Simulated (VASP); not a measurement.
# LaIn (Pm-3m) in VASP: a series of runs

The runs below take LaIn through single point, with PBEsol.

All numbers are computed with VASP 6.6.1; they aren't measurements. Logs are shortened: lines on timing, memory, paths and dates and some standing lists are left out, and cuts for length are marked.

## 1. The cell of the first run

The structure is cubic, space group Pm-3m (No. 221). Conventional cell: a = 4.023 Å, b = 4.023 Å, c = 4.023 Å, α = 90.00°, β = 90.00°, γ = 90.00°. La (site symmetry m-3m) has 8 In at 3.48 Å and 6 La at 4.02 Å within 4.6 Å. Within 4.6 Å of In (site symmetry m-3m) lie 8 La at 3.48 Å and 6 In at 4.02 Å.

## 2. Single point, PBEsol

INCAR reads:

```
SYSTEM = LaIn
PREC = Accurate
ENCUT = 520
EDIFF = 1E-6
ISMEAR = -1
SIGMA = 0.05
LREAL = .FALSE.
LASPH = .TRUE.
NELM = 100
ALGO = Normal
ISIF = 2
LWAVE = .FALSE.
LCHARG = .TRUE.
GGA = PS
LELF = .TRUE.
LVHAR = .TRUE.
NBANDS = 19
```

KPOINTS reads:

```
regular mesh
0
G
  6 6 6
  0 0 0
```

POSCAR reads:

```
LaIn
1.0
    4.0231577792      0.0000000000      0.0000000000
    0.0000000000      4.0231577792      0.0000000000
    0.0000000000      0.0000000000      4.0231577792
La In
1 1
Direct
    0.5000000000      0.5000000000      0.5000000000
    0.0000000000      0.0000000000      0.0000000000
```

Potentials or basis: VASP PAW PBE potentials, release 64 (La, In_d).

Launch:

```bash
cat potpaw_PBE.64/La/POTCAR potpaw_PBE.64/In_d/POTCAR > POTCAR
mpirun -np 1 vasp_std > vasp.out
```

OUTCAR:

```text
SYSTEM = LaIn
   PREC = Accurate
   ENCUT = 520
   EDIFF = 1E-6
   ISMEAR = -1
   LREAL = .FALSE.
   LASPH = .TRUE.
   NELM = 100
   ISIF = 2
   GGA = PS

 ion  position               nearest neighbor table
   1  0.500  0.500  0.500-   2 3.48   2 3.48   2 3.48   2 3.48   2 3.48   2 3.48   2 3.48   2 3.48

   2  0.000  0.000  0.000-   1 3.48   1 3.48   1 3.48   1 3.48   1 3.48   1 3.48   1 3.48   1 3.48

  LATTYP: Found a simple cubic cell.
 ALAT       =     4.0231577792

  Lattice vectors:

 A1 = (   4.0231577792,   0.0000000000,   0.0000000000)
 A2 = (   0.0000000000,   4.0231577792,   0.0000000000)
 A3 = (   0.0000000000,   0.0000000000,   4.0231577792)

Analysis of symmetry for initial positions (statically):
=====================================================================
 Subroutine PRICEL returns:
 Original cell was already a primitive cell.

 Routine SETGRP: Setting up the symmetry group for a
 simple cubic supercell.

 Subroutine GETGRP returns: Found 48 space group operations
 (whereof 48 operations were pure point group operations)
 out of a pool of 48 trial point group operations.

The static configuration has the point symmetry O_h .

Analysis of symmetry for dynamics (positions and initial velocities):
=====================================================================
 Subroutine PRICEL returns:
 Original cell was already a primitive cell.

 Routine SETGRP: Setting up the symmetry group for a
 simple cubic supercell.

 Subroutine GETGRP returns: Found 48 space group operations
 (whereof 48 operations were pure point group operations)
 out of a pool of 48 trial point group operations.

The dynamic configuration has the point symmetry O_h .

 Subroutine INISYM returns: Found 48 space group operations
 (whereof 48 operations are pure point group operations),
 and found     1 'primitive' translations

----------------------------------------------------------------------------------------

                                     Primitive cell

  volume of cell :      65.1180

  direct lattice vectors                    reciprocal lattice vectors
     4.023157779  0.000000000  0.000000000     0.248560970  0.000000000  0.000000000
     0.000000000  4.023157779  0.000000000     0.000000000  0.248560970  0.000000000
     0.000000000  0.000000000  4.023157779     0.000000000  0.000000000  0.248560970

  length of vectors
     4.023157779  4.023157779  4.023157779     0.248560970  0.248560970  0.248560970
[... 72 lines left out ...]
   LSORBIT =      F    spin-orbit coupling
   LASPH  =      T    aspherical Exc in radial PAW
   ENCUT  =  520.0 eV  38.22 Ry    6.18 a.u.   7.48  7.48  7.48*2*pi/ulx,y,z
   NELM   =    100;   NELMIN=  2; NELMDL= -5     # of ELM steps
   EDIFF  = 0.1E-05   stopping-criterion for ELM
   LREAL  =      F    real-space projection
   EDIFFG = 0.1E-04   stopping-criterion for IOM
   NSW    =      0    number of steps for IOM
   IBRION =     -1    ionic relax: 0-MD 1-quasi-New 2-CG
   NFREE  =      0    steps in history (QN), initial steepest desc. (CG)
   ISIF   =      2    stress and relaxation
   ISYM   =      2    0-nonsym 1-usesym 2-fastsym
   POTIM  = 0.5000    time-step for ionic-motion
   TEBEG  =    0.0;   TEEND  =   0.0 temperature during run
   PSTRESS=    0.0 pullay stress
   NELECT =      24.0000    total number of electrons
   NUPDOWN=      -1.0000    fix difference up-down
   EMIN   =  10.00;   EMAX   =-10.00  energy-range for DOS
   EFERMI =   0.00;   METHOD = LEGACY
   ISMEAR =    -1;   SIGMA  =   0.05  broadening in eV -4-tet -1-fermi 0-gaus
   EFERMI_NEDOS =   21; number of points for ismear=-14 and -15
   IALGO  =     38    algorithm
   IMIX   =      4    mixing-type and parameters
     AMIX     =   0.40;   BMIX     =  1.00
     AMIX_MAG =   1.60;   BMIX_MAG =  1.00
  volume/ion in A,a.u.               =      32.56       219.72
  Fermi-wavevector in a.u.,A,eV,Ry     =   1.173757  2.218079 18.744820  1.377705
  Thomas-Fermi vector in A             =   2.310165
   LORBIT       =      0    0 simple, 1 ext, 2 COOP (PROOUT), +10 PAW based schemes
   GGA     = PS    functional components
   LHFCALC =     F    Hartree Fock is set to
   AEXX    =    0.0000 exact exchange contribution
   IVDW    =     0    specifies the selected vdW correction
   LEPSILON=     F    determine dielectric tensor
   LRPA    =     F    only Hartree local field effects (RPA)
 non-spin polarized calculation
  energy-cutoff  :      520.00
  volume of cell :       65.12
 maximum number of plane-waves:      1775
 NGX is ok and might be reduce to    30
   NGX = 15   NGY = 15   NGZ = 15

 number of electron      23.9999998 magnetization

 Free energy of the ion-electron system (eV)
  ---------------------------------------------------
  ext. energy  EPLUGINS =         0.00000000
  ---------------------------------------------------
  free energy    TOTEN  =        -9.28921441 eV

  energy without entropy =       -9.27533101  energy(sigma->0) =       -9.28227271

 E-fermi :   7.2162     XC(G=0):  -9.8572

 val. band max:        7.2087887503   @ k =   0.5000   0.5000   0.0000
 cond. band min:       7.3031637436   @ k =   0.5000   0.0000   0.0000
 fundamental gap:      0.0943749934
 Fermi energy:         7.2162068214

 k-point     1 :       0.0000    0.0000    0.0000
  band No.  band energies     occupation
      1     -25.8115      2.00000
      2      -9.3056      2.00000
      3      -9.3056      2.00000
      4      -9.3056      2.00000
      5      -6.8545      2.00000
      6      -6.8545      2.00000
[... 417 lines left out ...]
      6      -6.7849      2.00000
[... 11 lines left out ...]
     18       9.0978      0.00000
     19       9.0978      0.00000

------------------------ aborting loop because EDIFF is reached ----------------------------------------

  FORCE on cell =-STRESS in cart. coord.  units (eV):
  Direction    XX          YY          ZZ          XY          YZ          ZX
  --------------------------------------------------------------------------------------
  -------------------------------------------------------------------------------------
  Total       -1.7501294     -1.7501294     -1.7501294     -0.0000000     -0.0000000      0.0000000
  in kB      -43.0605487    -43.0605487    -43.0605487     -0.0000000     -0.0000000      0.0000000
  external PRESSURE =     -43.0605487 kB  Pullay stress =       0.0000000 kB

 VOLUME and BASIS-vectors are now :
 -----------------------------------------------------------------------------
  energy-cutoff  :      520.00
  volume of cell :       65.12
      direct lattice vectors                 reciprocal lattice vectors
     4.023157779  0.000000000  0.000000000     0.248560970  0.000000000  0.000000000
     0.000000000  4.023157779  0.000000000     0.000000000  0.248560970  0.000000000
     0.000000000  0.000000000  4.023157779     0.000000000  0.000000000  0.248560970

 POSITION                                       TOTAL-FORCE (eV/Angst)
 -----------------------------------------------------------------------------------
      2.01158      2.01158      2.01158         0.000000      0.000000      0.000000
      0.00000      0.00000      0.00000         0.000000      0.000000      0.000000
 -----------------------------------------------------------------------------------
    total drift:                                0.000000     -0.000000     -0.000000

  FREE ENERGIE OF THE ION-ELECTRON SYSTEM (eV)
  ---------------------------------------------------
  free  energy   TOTEN  =        -9.2892144054 eV

  energy  without entropy=       -9.2753310130  energy(sigma->0) =       -9.28227271
```

OSZICAR:

```text
N       E                     dE             d eps       ncg     rms          rms(c)
DAV:   1     0.227668333387E+03    0.22767E+03   -0.97966E+03   768   0.174E+03
DAV:   2     0.219660622941E+02   -0.20570E+03   -0.19969E+03   880   0.312E+02
DAV:   3    -0.669828025475E+01   -0.28664E+02   -0.27773E+02   922   0.142E+02
DAV:   4    -0.925641649298E+01   -0.25581E+01   -0.25127E+01  1459   0.349E+01
DAV:   5    -0.938566731321E+01   -0.12925E+00   -0.12888E+00  1029   0.586E+00    0.344E+00
DAV:   6    -0.930982644000E+01    0.75841E-01   -0.50323E-01  1492   0.755E+00    0.144E+00
DAV:   7    -0.929125677367E+01    0.18570E-01   -0.39791E-02  1176   0.225E+00    0.604E-01
DAV:   8    -0.928852007697E+01    0.27367E-02   -0.14633E-02  1343   0.981E-01    0.103E-01
DAV:   9    -0.928874382556E+01   -0.22375E-03   -0.98176E-04  1461   0.224E-01    0.756E-02
DAV:  10    -0.928900565828E+01   -0.26183E-03   -0.62956E-04  1189   0.136E-01    0.483E-02
DAV:  11    -0.928919037759E+01   -0.18472E-03   -0.12675E-03  1234   0.176E-01    0.166E-02
DAV:  12    -0.928921243404E+01   -0.22056E-04   -0.18728E-04  1433   0.656E-02    0.114E-02
DAV:  13    -0.928921467003E+01   -0.22360E-05   -0.18565E-05  1247   0.184E-02    0.708E-03
DAV:  14    -0.928921440536E+01    0.26468E-06   -0.49190E-06  1295   0.127E-02
   1 F= -.92892144E+01 E0= -.92822727E+01  d E =-.138834E-01
```

Wall time 37 s (1 thread of Intel Xeon Platinum 8259CL at 2.50GHz (Skylake/Cascade Lake), shared host); peak memory 0.19 GiB.

What came out:

| Quantity | Value |
| --- | --- |
| Free energy | -9.2892 eV |
| Pressure | -4.3 GPa |
| Band gap on the k mesh | zero (bands 12 and 13 overlap by 2.37 eV) |

Caveat: the cell stands under tension; the PAW data sets were made with another functional, which shifts forces and pressure a little; spin-orbit coupling is left out, which moves the levels of the heavy elements.

## 3. Single point, PBEsol

This run uses another cell than the first one, of 33.38 Å³/atom.

INCAR reads:

```
SYSTEM = LaIn
  PREC = Accurate
  ENCUT = 520
  EDIFF = 1E-6
  ISMEAR = -1
  SIGMA = 0.05
  LREAL = .False.
  LASPH = .True.
  NELM = 100
  ALGO = Normal
  ISIF = 2
  LWAVE = .False.
  LCHARG = .False.
  GGA = PS
  NBANDS = 19
```

KPOINTS reads:

```
Automatic mesh
0
Gamma
  6 6 6
  0 0 0
```

POSCAR reads:

```
LaIn
1.0
    4.0568259368      0.0000000000      0.0000000000
    0.0000000000      4.0568259368      0.0000000000
    0.0000000000      0.0000000000      4.0568259368
La In
1 1
Direct
    0.5000000000      0.5000000000      0.5000000000
    0.0000000000      0.0000000000      0.0000000000
```

Potentials or basis: VASP PAW PBE potentials, release 64 (La, In_d).

Launch:

```bash
cat potpaw_PBE.64/La/POTCAR potpaw_PBE.64/In_d/POTCAR > POTCAR
mpirun -np 1 vasp_std > vasp.out
```

OUTCAR:

```text
SYSTEM = LaIn
   PREC = Accurate
   ENCUT = 520
   EDIFF = 1E-6
   ISMEAR = -1
   LREAL = .False.
   LASPH = .True.
   NELM = 100
   ISIF = 2
   GGA = PS

 ion  position               nearest neighbor table
   1  0.500  0.500  0.500-   2 3.51   2 3.51   2 3.51   2 3.51   2 3.51   2 3.51   2 3.51   2 3.51

   2  0.000  0.000  0.000-   1 3.51   1 3.51   1 3.51   1 3.51   1 3.51   1 3.51   1 3.51   1 3.51

  LATTYP: Found a simple cubic cell.
 ALAT       =     4.0568259368

  Lattice vectors:

 A1 = (   4.0568259368,   0.0000000000,   0.0000000000)
 A2 = (   0.0000000000,   4.0568259368,   0.0000000000)
 A3 = (   0.0000000000,   0.0000000000,   4.0568259368)

Analysis of symmetry for initial positions (statically):
=====================================================================
 Subroutine PRICEL returns:
 Original cell was already a primitive cell.

 Routine SETGRP: Setting up the symmetry group for a
 simple cubic supercell.

 Subroutine GETGRP returns: Found 48 space group operations
 (whereof 48 operations were pure point group operations)
 out of a pool of 48 trial point group operations.

[... 152 lines left out ...]
  free energy    TOTEN  =        -9.24098328 eV

  energy without entropy =       -9.22639273  energy(sigma->0) =       -9.23368801

 E-fermi :   6.9758     XC(G=0):  -9.7496

 val. band max:        6.9599070132   @ k =   0.5000   0.5000   0.0000
 cond. band min:       7.0632575929   @ k =   0.1667   0.1667   0.1667
 fundamental gap:      0.1033505796
 Fermi energy:         6.9757808516

 k-point     1 :       0.0000    0.0000    0.0000
  band No.  band energies     occupation
      1     -26.1145      2.00000
      2      -9.6115      2.00000
      3      -9.6115      2.00000
      4      -9.6115      2.00000
      5      -7.0787      2.00000
      6      -7.0787      2.00000
[... 417 lines left out ...]
      6      -7.0213      2.00000
[... 11 lines left out ...]
     18       8.7808      0.00000
     19       8.7880      0.00000

------------------------ aborting loop because EDIFF is reached ----------------------------------------

  FORCE on cell =-STRESS in cart. coord.  units (eV):
  Direction    XX          YY          ZZ          XY          YZ          ZX
  --------------------------------------------------------------------------------------
  -------------------------------------------------------------------------------------
  Total       -2.1367981     -2.1367981     -2.1367981      0.0000000      0.0000000     -0.0000000
  in kB      -51.2760968    -51.2760968    -51.2760968      0.0000000      0.0000000     -0.0000000
  external PRESSURE =     -51.2760968 kB  Pullay stress =       0.0000000 kB

 VOLUME and BASIS-vectors are now :
 -----------------------------------------------------------------------------
  energy-cutoff  :      520.00
  volume of cell :       66.77
      direct lattice vectors                 reciprocal lattice vectors
     4.056825937  0.000000000  0.000000000     0.246498128  0.000000000  0.000000000
     0.000000000  4.056825937  0.000000000     0.000000000  0.246498128  0.000000000
     0.000000000  0.000000000  4.056825937     0.000000000  0.000000000  0.246498128

 POSITION                                       TOTAL-FORCE (eV/Angst)
 -----------------------------------------------------------------------------------
      2.02841      2.02841      2.02841         0.000000      0.000000      0.000000
      0.00000      0.00000      0.00000         0.000000      0.000000      0.000000
 -----------------------------------------------------------------------------------
    total drift:                                0.000000      0.000000     -0.000000

  FREE ENERGIE OF THE ION-ELECTRON SYSTEM (eV)
  ---------------------------------------------------
  free  energy   TOTEN  =        -9.2409832803 eV

  energy  without entropy=       -9.2263927333  energy(sigma->0) =       -9.23368801
```

OSZICAR:

```text
N       E                     dE             d eps       ncg     rms          rms(c)
DAV:   1     0.231657724115E+03    0.23166E+03   -0.99285E+03   776   0.179E+03
DAV:   2     0.247027730266E+02   -0.20695E+03   -0.19946E+03   840   0.315E+02
DAV:   3    -0.650317549265E+01   -0.31206E+02   -0.30503E+02   924   0.145E+02
DAV:   4    -0.918249325636E+01   -0.26793E+01   -0.26327E+01  1443   0.358E+01
DAV:   5    -0.932972118203E+01   -0.14723E+00   -0.14688E+00  1076   0.609E+00    0.329E+00
DAV:   6    -0.926039801057E+01    0.69323E-01   -0.46412E-01  1509   0.715E+00    0.141E+00
DAV:   7    -0.924268155314E+01    0.17716E-01   -0.37113E-02  1165   0.216E+00    0.584E-01
DAV:   8    -0.924025030539E+01    0.24312E-02   -0.14383E-02  1319   0.961E-01    0.104E-01
DAV:   9    -0.924050431714E+01   -0.25401E-03   -0.11608E-03  1458   0.236E-01    0.778E-02
DAV:  10    -0.924076350497E+01   -0.25919E-03   -0.60185E-04  1170   0.134E-01    0.493E-02
DAV:  11    -0.924095966046E+01   -0.19616E-03   -0.13909E-03  1207   0.185E-01    0.161E-02
DAV:  12    -0.924098206004E+01   -0.22400E-04   -0.19128E-04  1476   0.666E-02    0.104E-02
DAV:  13    -0.924098305349E+01   -0.99345E-06   -0.35591E-05  1151   0.277E-02    0.331E-03
DAV:  14    -0.924098328032E+01   -0.22683E-06   -0.46876E-06  1314   0.162E-02
   1 F= -.92409833E+01 E0= -.92336880E+01  d E =-.145905E-01
```

Wall time 30 s (1 thread of Intel Xeon Platinum 8259CL at 2.50GHz (Skylake/Cascade Lake), shared host); peak memory 0.19 GiB.

What came out:

| Quantity | Value |
| --- | --- |
| Free energy | -9.2410 eV |
| Pressure | -5.1 GPa |
| Band gap on the k mesh | zero (bands 12 and 13 overlap by 2.30 eV) |

Caveat: the cell stands under tension; the PAW data sets were made with another functional, which shifts forces and pressure a little; spin-orbit coupling is left out, which moves the levels of the heavy elements.
